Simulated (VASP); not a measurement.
# NdCd (Pm-3m) in VASP: single point with PBEsol

Aim: the single point of NdCd with PBEsol.

All numbers are computed with VASP 6.6.1; they aren't measurements. Logs are shortened: lines on timing, memory, paths and dates and some standing lists are left out, and cuts for length are marked.

### 1 The cell of the first run

It takes space group Pm-3m (No. 221, cubic). Conventional cell: a = 3.845 Å, b = 3.845 Å, c = 3.845 Å, α = 90.00°, β = 90.00°, γ = 90.00°. Nd (site symmetry m-3m) has 8 Cd at 3.33 Å and 6 Nd at 3.84 Å within 4.4 Å. Within 4.4 Å of Cd (site symmetry m-3m) lie 8 Nd at 3.33 Å and 6 Cd at 3.84 Å.

### 2 Single point, PBEsol, collinear spin, ferromagnetic start

Contents of POSCAR:

```
NdCd
1.0
    3.8446074700      0.0000000000      0.0000000000
    0.0000000000      3.8446074700      0.0000000000
    0.0000000000      0.0000000000      3.8446074700
Nd Cd
1 1
Direct
    0.5000000000      0.5000000000      0.5000000000
    0.0000000000      0.0000000000      0.0000000000
```

Contents of INCAR.step1:

```
SYSTEM = NdCd
PREC = Accurate ; ENCUT = 520
EDIFF = 1E-6 ; ISMEAR = -1
SIGMA = 0.03 ; LREAL = .FALSE.
LASPH = .TRUE. ; NELM = 150
ALGO = Normal ; ISIF = 2
LWAVE = .FALSE. ; LCHARG = .TRUE.
ISPIN = 2 ; MAGMOM = 3 0
LMAXMIX = 6 ; GGA = PS
NBANDS = 24
```

Contents of KPOINTS.step1:

```
Automatic mesh
0
G
  9 9 9
  0 0 0
```

Contents of INCAR.step2:

```
SYSTEM = NdCd
PREC = Accurate ; ENCUT = 520
EDIFF = 1E-6 ; ISMEAR = -5
SIGMA = 0.03 ; LREAL = .FALSE.
LASPH = .TRUE. ; NELM = 150
ALGO = Normal ; ISIF = 2
LWAVE = .FALSE. ; LCHARG = .FALSE.
ISPIN = 2 ; MAGMOM = 3 0
LORBIT = 10 ; LMAXMIX = 6
GGA = PS ; NBANDS = 24
NEDOS = 1001 ; ICHARG = 11
```

Contents of KPOINTS.step2:

```
Automatic mesh
0
G
  14 14 14
  0 0 0
```

Potentials or basis: VASP PAW PBE potentials, release 64 (Nd, Cd).

The run is started by

```console
> cat potpaw_PBE.64/Nd/POTCAR potpaw_PBE.64/Cd/POTCAR > POTCAR
> cp INCAR.step1 INCAR
> cp KPOINTS.step1 KPOINTS
> mpirun -np 1 vasp_std > vasp.out
> cp INCAR.step2 INCAR
> cp KPOINTS.step2 KPOINTS
> mpirun -np 1 vasp_std > vasp.out
```

OUTCAR:

```text
SYSTEM = NdCd
   PREC = Accurate
   ENCUT = 520
   EDIFF = 1E-6
   ISMEAR = -5
   LREAL = .FALSE.
   LASPH = .TRUE.
   NELM = 150
   ISIF = 2
   ISPIN = 2
   LORBIT = 10
   GGA = PS
   ICHARG = 11

 ion  position               nearest neighbor table
   1  0.500  0.500  0.500-   2 3.33   2 3.33   2 3.33   2 3.33   2 3.33   2 3.33   2 3.33   2 3.33

   2  0.000  0.000  0.000-   1 3.33   1 3.33   1 3.33   1 3.33   1 3.33   1 3.33   1 3.33   1 3.33

  LATTYP: Found a simple cubic cell.
 ALAT       =     3.8446074700

  Lattice vectors:

 A1 = (   3.8446074700,   0.0000000000,   0.0000000000)
 A2 = (   0.0000000000,   3.8446074700,   0.0000000000)
 A3 = (   0.0000000000,   0.0000000000,   3.8446074700)

Analysis of symmetry for initial positions (statically):
=====================================================================
 Subroutine PRICEL returns:
 Original cell was already a primitive cell.

 Routine SETGRP: Setting up the symmetry group for a
 simple cubic supercell.

 Subroutine GETGRP returns: Found 48 space group operations
 (whereof 48 operations were pure point group operations)
 out of a pool of 48 trial point group operations.

The static configuration has the point symmetry O_h .

Analysis of symmetry for dynamics (positions and initial velocities):
=====================================================================
 Subroutine PRICEL returns:
 Original cell was already a primitive cell.

 Routine SETGRP: Setting up the symmetry group for a
 simple cubic supercell.

 Subroutine GETGRP returns: Found 48 space group operations
 (whereof 48 operations were pure point group operations)
 out of a pool of 48 trial point group operations.

The dynamic configuration has the point symmetry O_h .

Analysis of structural, dynamic, and magnetic symmetry:
=====================================================================
 Subroutine PRICEL returns:
 Original cell was already a primitive cell.

 Routine SETGRP: Setting up the symmetry group for a
 simple cubic supercell.

 Subroutine GETGRP returns: Found 48 space group operations
 (whereof 48 operations were pure point group operations)
 out of a pool of 48 trial point group operations.

The overall configuration has the point symmetry O_h .

 Subroutine INISYM returns: Found 48 space group operations
 (whereof 48 operations are pure point group operations),
 and found     1 'primitive' translations

----------------------------------------------------------------------------------------

                                     Primitive cell

  volume of cell :      56.8272

  direct lattice vectors                    reciprocal lattice vectors
     3.844607470  0.000000000  0.000000000     0.260104577  0.000000000  0.000000000
     0.000000000  3.844607470  0.000000000     0.000000000  0.260104577  0.000000000
     0.000000000  0.000000000  3.844607470     0.000000000  0.000000000  0.260104577

  length of vectors
     3.844607470  3.844607470  3.844607470     0.260104577  0.260104577  0.260104577

  position of ions in fractional coordinates (direct lattice)
     0.500000000  0.500000000  0.500000000
     0.000000000  0.000000000  0.000000000

  ion indices of the primitive-cell ions
   primitive index   ion index
                 1           1
                 2           2

----------------------------------------------------------------------------------------

 KPOINTS: Automatic mesh

Automatic generation of k-mesh.
 Grid dimensions read from file:
 generate k-points for:   14   14   14

 Generating k-lattice:

  Cartesian coordinates                     Fractional coordinates (reciprocal lattice)
     0.018578898  0.000000000  0.000000000     0.071428571  0.000000000  0.000000000
     0.000000000  0.018578898  0.000000000     0.000000000  0.071428571  0.000000000
     0.000000000  0.000000000  0.018578898     0.000000000  0.000000000  0.071428571

  Length of vectors
     0.018578898  0.018578898  0.018578898

  Shift w.r.t. Gamma in fractional coordinates (k-lattice)
     0.000000000  0.000000000  0.000000000

 TETIRR: Found   1360 inequivalent tetrahedra from    16464

 Subroutine IBZKPT returns following result:
 ===========================================

 Found    120 irreducible k-points:

 Following reciprocal coordinates:
            Coordinates               Weight
  0.000000  0.000000  0.000000      1.000000
  0.071429  0.000000  0.000000      6.000000
  0.142857  0.000000  0.000000      6.000000
  0.214286  0.000000  0.000000      6.000000
  0.285714  0.000000  0.000000      6.000000
  0.357143  0.000000  0.000000      6.000000
[... 16 lines left out ...]
  0.285714  0.214286  0.000000     24.000000
  0.357143  0.214286  0.000000     24.000000
 [... further k-points ...]
   k-points           NKPTS =    120   k-points in BZ     NKDIM =    120   number of bands    NBANDS=     24
   number of dos      NEDOS =   1001   number of ions     NIONS =      2
   total plane-waves  NPLWV =  27000
   dimension x,y,z NGX =    30 NGY =   30 NGZ =   30
   dimension x,y,z NGXF=    60 NGYF=   60 NGZF=   60
   ions per type =               1   1
   NGX,Y,Z   is equivalent  to a cutoff of  12.97, 12.97, 12.97 a.u.
   NGXF,Y,Z  is equivalent  to a cutoff of  25.94, 25.94, 25.94 a.u.
 SYSTEM =  NdCd
   PREC   = accura    normal or accurate (medium, high low for compatibility)
   ISTART =      0    job   : 0-new  1-cont  2-samecut
   ICHARG =     11    charge: 1-file 2-atom 10-const
   ISPIN  =      2    spin polarized calculation?
   LNONCOLLINEAR =      F non collinear calculations
   LSORBIT =      F    spin-orbit coupling
   LASPH  =      T    aspherical Exc in radial PAW
   ENCUT  =  520.0 eV  38.22 Ry    6.18 a.u.   7.15  7.15  7.15*2*pi/ulx,y,z
   NELM   =    150;   NELMIN=  2; NELMDL=  0     # of ELM steps
   EDIFF  = 0.1E-05   stopping-criterion for ELM
   LREAL  =      F    real-space projection
   EDIFFG = 0.1E-04   stopping-criterion for IOM
   NSW    =      0    number of steps for IOM
   IBRION =     -1    ionic relax: 0-MD 1-quasi-New 2-CG
   NFREE  =      0    steps in history (QN), initial steepest desc. (CG)
   ISIF   =      2    stress and relaxation
   ISYM   =      2    0-nonsym 1-usesym 2-fastsym
   POTIM  = 0.5000    time-step for ionic-motion
   TEBEG  =    0.0;   TEEND  =   0.0 temperature during run
   PSTRESS=    0.0 pullay stress
   NELECT =      26.0000    total number of electrons
   NUPDOWN=      -1.0000    fix difference up-down
   EMIN   =  10.00;   EMAX   =-10.00  energy-range for DOS
   EFERMI =   0.00;   METHOD = LEGACY
   ISMEAR =    -5;   SIGMA  =   0.03  broadening in eV -4-tet -1-fermi 0-gaus
   EFERMI_NEDOS =   21; number of points for ismear=-14 and -15
   IALGO  =     38    algorithm
   IMIX   =      4    mixing-type and parameters
     AMIX     =   0.40;   BMIX     =  1.00
     AMIX_MAG =   1.60;   BMIX_MAG =  1.00
  volume/ion in A,a.u.               =      28.41       191.74
  Fermi-wavevector in a.u.,A,eV,Ry     =   1.261481  2.383853 21.651407  1.591334
  Thomas-Fermi vector in A             =   2.394938
   LORBIT       =     10    0 simple, 1 ext, 2 COOP (PROOUT), +10 PAW based schemes
   GGA     = PS    functional components
   LHFCALC =     F    Hartree Fock is set to
   AEXX    =    0.0000 exact exchange contribution
   IVDW    =     0    specifies the selected vdW correction
   LEPSILON=     F    determine dielectric tensor
   LRPA    =     F    only Hartree local field effects (RPA)
 spin polarized calculation
 Fermi weights with tetrahedron method with Bloechl corrections
  energy-cutoff  :      520.00
  volume of cell :       56.83
 maximum number of plane-waves:      1568
 NGX is ok and might be reduce to    30

 number of electron      25.9999989 magnetization       3.9371324

 Free energy of the ion-electron system (eV)
  ---------------------------------------------------
  ext. energy  EPLUGINS =         0.00000000
  ---------------------------------------------------
  free energy    TOTEN  =        -8.57541550 eV

  energy without entropy =       -8.57541550  energy(sigma->0) =       -8.57541550

 E-fermi :   3.6336     XC(G=0): -10.3912

 val. band max:        3.6754943382   @ k =   0.5000   0.4286   0.0714
 cond. band min:       3.6175387303   @ k =   0.5000   0.5000   0.1429
 fundamental gap:     -0.0579556078
 Fermi energy:         3.6335994433

 spin component 1

 k-point     1 :       0.0000    0.0000    0.0000
  band No.  band energies     occupation
      1     -33.6699      1.00000
      2     -14.7498      1.00000
      3     -14.7498      1.00000
      4     -14.7498      1.00000
      5      -4.9982      1.00000
      6      -4.9982      1.00000
[... 16 lines left out ...]
     23       8.4795      0.00000
     24       8.4795      0.00000
[... 598 lines left out ...]
      2     -15.0918      1.00000
      3     -14.8881      1.00000
      4     -14.7060      1.00000
      5      -4.9063      1.00000
      6      -4.8610      1.00000
[... 16 lines left out ...]
     23       8.5819      0.00000
     24      10.1342      0.00000

 [... further k-points ...]

 spin component 2

 k-point     1 :       0.0000    0.0000    0.0000
  band No.  band energies     occupation
      1     -32.0589      1.00000
      2     -13.4957      1.00000
      3     -13.4957      1.00000
      4     -13.4957      1.00000
      5      -4.9657      1.00000
      6      -4.9657      1.00000
[... 16 lines left out ...]
     23       9.0583      0.00000
     24       9.0583      0.00000
[... 598 lines left out ...]
      2     -13.8722      1.00000
      3     -13.6468      1.00000
      4     -13.4469      1.00000
      5      -4.8795      1.00000
      6      -4.8328      1.00000
[... 16 lines left out ...]
     23       9.4240      0.00000
     24      10.7374      0.00000

 [... further k-points ...]

------------------------ aborting loop because EDIFF is reached ----------------------------------------

  FORCE on cell =-STRESS in cart. coord.  units (eV):
  Direction    XX          YY          ZZ          XY          YZ          ZX
  --------------------------------------------------------------------------------------
  -------------------------------------------------------------------------------------
  Total       -1.2050499     -1.2050499     -1.2050499     -0.0000000      0.0000000     -0.0000000
  in kB      -33.9750093    -33.9750093    -33.9750093     -0.0000000      0.0000000     -0.0000000
  external PRESSURE =     -33.9750093 kB  Pullay stress =       0.0000000 kB

 VOLUME and BASIS-vectors are now :
 -----------------------------------------------------------------------------
  energy-cutoff  :      520.00
  volume of cell :       56.83
      direct lattice vectors                 reciprocal lattice vectors
     3.844607470  0.000000000  0.000000000     0.260104577  0.000000000  0.000000000
     0.000000000  3.844607470  0.000000000     0.000000000  0.260104577  0.000000000
     0.000000000  0.000000000  3.844607470     0.000000000  0.000000000  0.260104577

 POSITION                                       TOTAL-FORCE (eV/Angst)
 -----------------------------------------------------------------------------------
      1.92230      1.92230      1.92230         0.000000      0.000000      0.000000
      0.00000      0.00000      0.00000         0.000000      0.000000      0.000000
 -----------------------------------------------------------------------------------
    total drift:                                0.000000      0.000000      0.000000

  FREE ENERGIE OF THE ION-ELECTRON SYSTEM (eV)
  ---------------------------------------------------
  free  energy   TOTEN  =        -8.5754154995 eV

  energy  without entropy=       -8.5754154995  energy(sigma->0) =       -8.57541550

 total charge

# of ion       s       p       d       f       tot
--------------------------------------------------
    1        1.997   5.412   0.440   3.322  11.171
    2        0.622   0.315   9.437   0.000  10.374
--------------------------------------------------
tot          2.620   5.727   9.878   3.322  21.546

 magnetization (x)

# of ion       s       p       d       f       tot
--------------------------------------------------
    1       -0.007  -0.109   0.111   3.282   3.277
    2       -0.010   0.031   0.004   0.000   0.025
--------------------------------------------------
tot         -0.018  -0.078   0.115   3.282   3.302
```

Run time: 2.6 min. Hardware: 1 thread of Intel Xeon 6975P-C (Granite Rapids), shared host; peak memory 0.39 GiB.

Results:

```
Net moment                                            : 3.94 μB per cell
Site moments                                          : Nd +3.28; Cd +0.03 μB
Valence electrons inside the program's atomic spheres : Nd 11.17; Cd 10.37
```

Levels at points of the mesh, in eV from the Fermi level:
Spin up:
```tsv
k point	band 13	band 14	band 15	band 16	band 17	band 18
(0.00, 0.00, 0.00)	-0.08	-0.08	-0.06	-0.06	0.44	0.44
(0.50, 0.00, 0.00)	-0.09	0.06	0.06	0.17	0.37	0.53
(0.50, 0.50, 0.00)	-0.21	-0.01	-0.01	0.10	0.28	0.60
(0.50, 0.50, 0.50)	-1.33	-0.06	-0.06	-0.06	0.58	0.58
```
Spin down:
```csv
k point,band 7,band 8,band 9,band 10,band 11,band 12,band 13,band 14,band 15,band 16
"(0.00, 0.00, 0.00)",-8.39,-8.39,-8.39,-5.94,0.67,0.67,2.05,2.05,2.05,2.42
"(0.50, 0.00, 0.00)",-8.40,-8.37,-8.33,-3.17,-2.45,0.97,1.76,1.76,1.92,2.15
"(0.50, 0.50, 0.00)",-8.49,-8.48,-8.20,-3.45,0.49,0.49,1.02,2.26,2.34,2.34
"(0.50, 0.50, 0.50)",-8.43,-8.19,-8.19,-1.41,-1.41,-1.41,-0.66,2.23,2.23,2.23
```

Caveat: the magnetic or orbital state may not be the lowest; the PAW data sets were made with another functional, which shifts forces and pressure a little; spin-orbit coupling is left out, which moves the levels of the heavy elements; semilocal functionals describe open f shells poorly, which spoils levels, moments and volumes.
